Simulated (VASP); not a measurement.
# WSeS in VASP: notebook

WSeS is run at these levels: PBE+D3(BJ); tasks: single point.

All numbers are computed with VASP 6.6.1; they aren't measurements. Logs are shortened: lines on timing, memory, paths and dates and some standing lists are left out, and cuts for length are marked.

## (1) The cell of the first run

The cell holds a slab with vacuum, 3 atoms: a = 3.050 Å, b = 3.050 Å, c = 32.519 Å, α = 90.00°, β = 90.00°, γ = 120.00°.

## (2) Single point, PBE+D3(BJ)

INCAR

```
SYSTEM = WSeS
PREC = Accurate ; ENCUT = 400
EDIFF = 1E-6 ; ISMEAR = 0
SIGMA = 0.02 ; LREAL = .False.
LASPH = .True. ; NELM = 120
ALGO = Normal ; ISIF = 2
LWAVE = .False. ; LCHARG = .True.
LDIPOL = .True. ; IDIPOL = 3
DIPOL = 0.5 0.5 0.501 ; GGA = PE
IVDW = 12 ; LELF = .True.
LVHAR = .True. ; LVACPOTAV = .True.
NBANDS = 20 ; GGA_COMPAT = .False.
NELMDL = -8
```

KPOINTS

```
Automatic mesh
0
Gamma
  12 12 1
  0 0 0
```

POSCAR

```
WSeS
1.0
    3.0500000000      0.0000000000      0.0000000000
   -1.5250000000      2.6413774815      0.0000000000
    0.0000000000      0.0000000000     32.5189185860
Se W S
1 1 1
Direct
    0.6666666667      0.3333333333      0.4498820384
    0.3333333333      0.6666666667      0.5027054685
    0.6666666667      0.3333333333      0.5501313745
```

Potentials or basis: VASP PAW PBE potentials, release 64 (Se, W_sv, S).

Run with:

```console
> cat potpaw_PBE.64/Se/POTCAR potpaw_PBE.64/W_sv/POTCAR potpaw_PBE.64/S/POTCAR > POTCAR
> mpirun -np 1 vasp_std > vasp.out
```

OUTCAR:

```text
SYSTEM = WSeS
   PREC = Accurate
   ENCUT = 400
   EDIFF = 1E-6
   ISMEAR = 0
   LREAL = .False.
   LASPH = .True.
   NELM = 120
   ISIF = 2
   GGA = PE
   IVDW = 12
   NELMDL = -8
 IVDW          = 12

 ion  position               nearest neighbor table
   1  0.667  0.333  0.450-   2 2.46   2 2.46   2 2.46
   2  0.333  0.667  0.503-   3 2.34   3 2.34   3 2.34   1 2.46   1 2.46   1 2.46
   3  0.667  0.333  0.550-   2 2.34   2 2.34   2 2.34

  LATTYP: Found a hexagonal cell.
 ALAT       =     3.0500000000
 C/A-ratio  =    10.6619405200

  Lattice vectors:

 A1 = (   3.0500000000,   0.0000000000,   0.0000000000)
 A2 = (  -1.5250000000,   2.6413774815,   0.0000000000)
 A3 = (   0.0000000000,   0.0000000000,  32.5189185860)

Analysis of symmetry for initial positions (statically):
=====================================================================
 Subroutine PRICEL returns:
 Original cell was already a primitive cell.

 Routine SETGRP: Setting up the symmetry group for a
 hexagonal supercell.

 Subroutine GETGRP returns: Found  6 space group operations
 (whereof  6 operations were pure point group operations)
 out of a pool of 24 trial point group operations.

The static configuration has the point symmetry C_3v.

Analysis of symmetry for dynamics (positions and initial velocities):
=====================================================================
 Subroutine PRICEL returns:
 Original cell was already a primitive cell.

 Routine SETGRP: Setting up the symmetry group for a
 hexagonal supercell.

 Subroutine GETGRP returns: Found  6 space group operations
 (whereof  6 operations were pure point group operations)
 out of a pool of 24 trial point group operations.

The dynamic configuration has the point symmetry C_3v.

 Subroutine INISYM returns: Found  6 space group operations
 (whereof  6 operations are pure point group operations),
 and found     1 'primitive' translations

----------------------------------------------------------------------------------------

                                     Primitive cell

  volume of cell :     261.9790

  direct lattice vectors                    reciprocal lattice vectors
     3.050000000  0.000000000  0.000000000     0.327868852  0.189295170  0.000000000
    -1.525000000  2.641377482  0.000000000     0.000000000  0.378590340  0.000000000
     0.000000000  0.000000000 32.518918586     0.000000000  0.000000000  0.030751330

  length of vectors
     3.050000000  3.050000000 32.518918586     0.378590340  0.378590340  0.030751330

  position of ions in fractional coordinates (direct lattice)
     0.666666667  0.333333333  0.449882038
     0.333333333  0.666666667  0.502705468
     0.666666667  0.333333333  0.550131374

  ion indices of the primitive-cell ions
   primitive index   ion index
                 1           1
                 2           2
                 3           3

----------------------------------------------------------------------------------------

 KPOINTS: Automatic mesh

Automatic generation of k-mesh.
 Grid dimensions read from file:
 generate k-points for:   12   12    1

 Generating k-lattice:

  Cartesian coordinates                     Fractional coordinates (reciprocal lattice)
     0.027322404  0.015774598  0.000000000     0.083333333 -0.000000000  0.000000000
     0.000000000  0.031549195  0.000000000     0.000000000  0.083333333  0.000000000
     0.000000000  0.000000000  0.030751330     0.000000000  0.000000000  1.000000000

  Length of vectors
     0.031549195  0.031549195  0.030751330

  Shift w.r.t. Gamma in fractional coordinates (k-lattice)
     0.000000000  0.000000000  0.000000000

 Subroutine IBZKPT returns following result:
 ===========================================

 Found     19 irreducible k-points:

 Following reciprocal coordinates:
            Coordinates               Weight
  0.000000  0.000000  0.000000      1.000000
  0.083333 -0.000000  0.000000      6.000000
  0.166667 -0.000000  0.000000      6.000000
  0.250000 -0.000000  0.000000      6.000000
  0.333333 -0.000000  0.000000      6.000000
  0.416667 -0.000000  0.000000      6.000000
[... 11 lines left out ...]
  0.333333  0.250000  0.000000     12.000000
  0.333333  0.333333  0.000000      2.000000
   k-points           NKPTS =     19   k-points in BZ     NKDIM =     19   number of bands    NBANDS=     20
   number of dos      NEDOS =    301   number of ions     NIONS =      3
   total plane-waves  NPLWV =  86400
   dimension x,y,z NGX =    20 NGY =   20 NGZ =  216
   dimension x,y,z NGXF=    40 NGYF=   40 NGZF=  432
   ions per type =               1   1   1
   NGX,Y,Z   is equivalent  to a cutoff of  10.90, 10.90, 11.04 a.u.
   NGXF,Y,Z  is equivalent  to a cutoff of  21.80, 21.80, 22.09 a.u.
 SYSTEM =  WSeS
   PREC   = accura    normal or accurate (medium, high low for compatibility)
   ISTART =      0    job   : 0-new  1-cont  2-samecut
   ICHARG =      2    charge: 1-file 2-atom 10-const
   ISPIN  =      1    spin polarized calculation?
   LNONCOLLINEAR =      F non collinear calculations
   LSORBIT =      F    spin-orbit coupling
   LASPH  =      T    aspherical Exc in radial PAW
   ENCUT  =  400.0 eV  29.40 Ry    5.42 a.u.   4.97  4.97 53.03*2*pi/ulx,y,z
   NELM   =    120;   NELMIN=  2; NELMDL= -8     # of ELM steps
   EDIFF  = 0.1E-05   stopping-criterion for ELM
   LREAL  =      F    real-space projection
[... 7 lines left out ...]
   TEBEG  =    0.0;   TEEND  =   0.0 temperature during run
   PSTRESS=    0.0 pullay stress
   NELECT =      26.0000    total number of electrons
   NUPDOWN=      -1.0000    fix difference up-down
   EMIN   =  10.00;   EMAX   =-10.00  energy-range for DOS
   EFERMI =   0.00;   METHOD = LEGACY
   ISMEAR =     0;   SIGMA  =   0.02  broadening in eV -4-tet -1-fermi 0-gaus
   EFERMI_NEDOS =   21; number of points for ismear=-14 and -15
   IALGO  =     38    algorithm
   IMIX   =      4    mixing-type and parameters
     AMIX     =   0.40;   BMIX     =  1.00
     AMIX_MAG =   1.60;   BMIX_MAG =  1.00
  volume/ion in A,a.u.               =      87.33       589.31
  Fermi-wavevector in a.u.,A,eV,Ry     =   0.757956  1.432329  7.816504  0.574497
  Thomas-Fermi vector in A             =   1.856418
   LORBIT       =      0    0 simple, 1 ext, 2 COOP (PROOUT), +10 PAW based schemes
   GGA     = PE    functional components
   LHFCALC =     F    Hartree Fock is set to
   AEXX    =    0.0000 exact exchange contribution
   IVDW    =    12    specifies the selected vdW correction
   LEPSILON=     F    determine dielectric tensor
   LRPA    =     F    only Hartree local field effects (RPA)
 non-spin polarized calculation
 Gauss-broadening in eV      SIGMA  =   0.02
  energy-cutoff  :      400.00
  volume of cell :      261.98
 maximum number of plane-waves:      4845
 NGX is ok and might be reduce to    20
   NGX =  9   NGY =  9   NGZ =107

 number of electron      26.0000000 magnetization

 dipolmoment           0.000000      0.000000      0.032725 electrons x Angstroem

 Free energy of the ion-electron system (eV)
  ---------------------------------------------------
  ext. energy  EPLUGINS =         0.00000000
  ---------------------------------------------------
  free energy    TOTEN  =       -22.09383961 eV

  energy without entropy =      -22.09383961  energy(sigma->0) =      -22.09383961

 E-fermi :  -2.6102     XC(G=0):  -2.5763

 val. band max:       -2.7755326376   @ k =   0.3333   0.3333   0.0000
 cond. band min:      -1.0307473288   @ k =   0.1667   0.1667   0.0000
 fundamental gap:      1.7447853089
 Fermi energy:        -2.6102163479

 k-point     1 :       0.0000    0.0000    0.0000
  band No.  band energies     occupation
      1     -76.4227      2.00000
      2     -40.8542      2.00000
      3     -40.4853      2.00000
      4     -40.4853      2.00000
      5     -18.3728      2.00000
      6     -16.6760      2.00000
[... 12 lines left out ...]
     19       2.3199      0.00000
     20       2.4600      0.00000

 k-point     2 :       0.0833   -0.0000    0.0000
  band No.  band energies     occupation
      1     -76.4206      2.00000
      2     -40.8472      2.00000
      3     -40.5218      2.00000
      4     -40.4936      2.00000
      5     -18.2340      2.00000
      6     -16.6111      2.00000
[... 12 lines left out ...]
     19       2.4767      0.00000
     20       2.6368      0.00000

 k-point     3 :       0.1667   -0.0000    0.0000
  band No.  band energies     occupation
      1     -76.4148      2.00000
      2     -40.8281      2.00000
      3     -40.6204      2.00000
      4     -40.5162      2.00000
      5     -17.8352      2.00000
      6     -16.4254      2.00000
[... 12 lines left out ...]
     19       2.9272      0.00000
     20       3.0854      0.00000

 k-point     4 :       0.2500   -0.0000    0.0000
  band No.  band energies     occupation
      1     -76.4070      2.00000
      2     -40.8020      2.00000
      3     -40.7525      2.00000
      4     -40.5468      2.00000
      5     -17.2287      2.00000
      6     -16.1486      2.00000
[... 12 lines left out ...]
     19       3.6593      0.00000
     20       3.7429      0.00000

 k-point     5 :       0.3333   -0.0000    0.0000
  band No.  band energies     occupation
      1     -76.3992      2.00000
      2     -40.8820      2.00000
      3     -40.7756      2.00000
      4     -40.5773      2.00000
      5     -16.5124      2.00000
      6     -15.8358      2.00000
[... 12 lines left out ...]
     19       4.3070      0.00000
     20       4.6108      0.00000

 k-point     6 :       0.4167   -0.0000    0.0000
  band No.  band energies     occupation
      1     -76.3935      2.00000
      2     -40.9751      2.00000
      3     -40.7563      2.00000
      4     -40.5995      2.00000
      5     -15.8711      2.00000
      6     -15.5695      2.00000
[... 12 lines left out ...]
     19       4.4361      0.00000
     20       4.8690      0.00000

 k-point     7 :       0.5000   -0.0000    0.0000
  band No.  band energies     occupation
      1     -76.3914      2.00000
      2     -41.0088      2.00000
      3     -40.7492      2.00000
      4     -40.6076      2.00000
      5     -15.6091      2.00000
      6     -15.4461      2.00000
[... 12 lines left out ...]
     19       4.7549      0.00000
     20       5.0732      0.00000
[... 162 lines left out ...]
 k-point    15 :       0.3333    0.1667    0.0000
  band No.  band energies     occupation
      1     -76.3914      2.00000
      2     -40.9437      2.00000
      3     -40.7493      2.00000
      4     -40.6764      2.00000
      5     -15.6492      2.00000
      6     -15.4360      2.00000
[... 12 lines left out ...]
     19       5.2255      0.00000
     20       5.8672      0.00000

 k-point    16 :       0.4167    0.1667    0.0000
  band No.  band energies     occupation
      1     -76.3895      2.00000
      2     -40.9661      2.00000
      3     -40.7432      2.00000
      4     -40.6907      2.00000
      5     -15.4371      2.00000
      6     -15.2970      2.00000
[... 12 lines left out ...]
     19       5.8997      0.00000
     20       6.4426      0.00000

 k-point    17 :       0.2500    0.2500    0.0000
  band No.  band energies     occupation
      1     -76.3913      2.00000
      2     -40.9126      2.00000
      3     -40.7493      2.00000
      4     -40.7087      2.00000
      5     -15.6632      2.00000
      6     -15.4313      2.00000
[... 12 lines left out ...]
     19       5.3670      0.00000
     20       5.6066      0.00000

 k-point    18 :       0.3333    0.2500    0.0000
  band No.  band energies     occupation
      1     -76.3885      2.00000
      2     -40.9184      2.00000
      3     -40.7617      2.00000
      4     -40.7397      2.00000
      5     -15.3436      2.00000
      6     -15.1998      2.00000
[... 12 lines left out ...]
     19       5.2578      0.00000
     20       6.3172      0.00000

 k-point    19 :       0.3333    0.3333    0.0000
  band No.  band energies     occupation
      1     -76.3874      2.00000
      2     -40.8755      2.00000
      3     -40.8267      2.00000
      4     -40.7361      2.00000
      5     -15.2540      2.00000
      6     -15.0783      2.00000
[... 12 lines left out ...]
     19       4.7231      0.00000
     20       6.5515      0.00000

------------------------ aborting loop because EDIFF is reached ----------------------------------------

 Edisp (eV)   -1.08887

 E8    (eV) :    -0.5044

  FORCE on cell =-STRESS in cart. coord.  units (eV):
  Direction    XX          YY          ZZ          XY          YZ          ZX
  --------------------------------------------------------------------------------------
  -------------------------------------------------------------------------------------
  Total       7.44927     7.44927     4.70432     0.00000    -0.00000     0.00000
  in kB      45.55730    45.55730    28.77008     0.00000    -0.00000     0.00000
  external pressure =       39.96 kB  Pullay stress =        0.00 kB

 VOLUME and BASIS-vectors are now :
 -----------------------------------------------------------------------------
  energy-cutoff  :      400.00
  volume of cell :      261.98
      direct lattice vectors                 reciprocal lattice vectors
     3.050000000  0.000000000  0.000000000     0.327868852  0.189295170  0.000000000
    -1.525000000  2.641377482  0.000000000     0.000000000  0.378590340  0.000000000
     0.000000000  0.000000000 32.518918586     0.000000000  0.000000000  0.030751330

 POSITION                                       TOTAL-FORCE (eV/Angst)
 -----------------------------------------------------------------------------------
      1.52500      0.88046     14.62968         0.000000      0.000000     -1.460183
     -0.00000      1.76092     16.34744        -0.000000      0.000000      0.017914
      1.52500      0.88046     17.88968        -0.000000     -0.000000      1.442269
 -----------------------------------------------------------------------------------
    total drift:                               -0.000000      0.000000      0.000597

  FREE ENERGIE OF THE ION-ELECTRON SYSTEM (eV)
  ---------------------------------------------------
  free  energy   TOTEN  =       -23.1827075487 eV

  energy  without entropy=      -23.1827075487  energy(sigma->0) =      -23.18270755

 vacuum level on the upper side and lower side of the slab         2.880         2.145
```

Run time: 1.8 min. Hardware: 1 thread of Intel Xeon 8481C, shared host; peak memory 0.31 GiB.

Results:

- Free energy: -23.1827 eV
- Largest force: 1.460 eV/Å
- Band gap on the k mesh: 1.74 eV (least direct gap 2.41 eV)
- Dispersion energy per atom: -0.363 eV

Forces on the atoms (eV/Å):
```
Se   0.000  0.000 -1.460
W    0.000  0.000  0.018
S    0.000  0.000  1.442
```

Caveat: spin-orbit coupling is left out, which moves the levels of the heavy elements.

(Continued in part 2 of 2.)
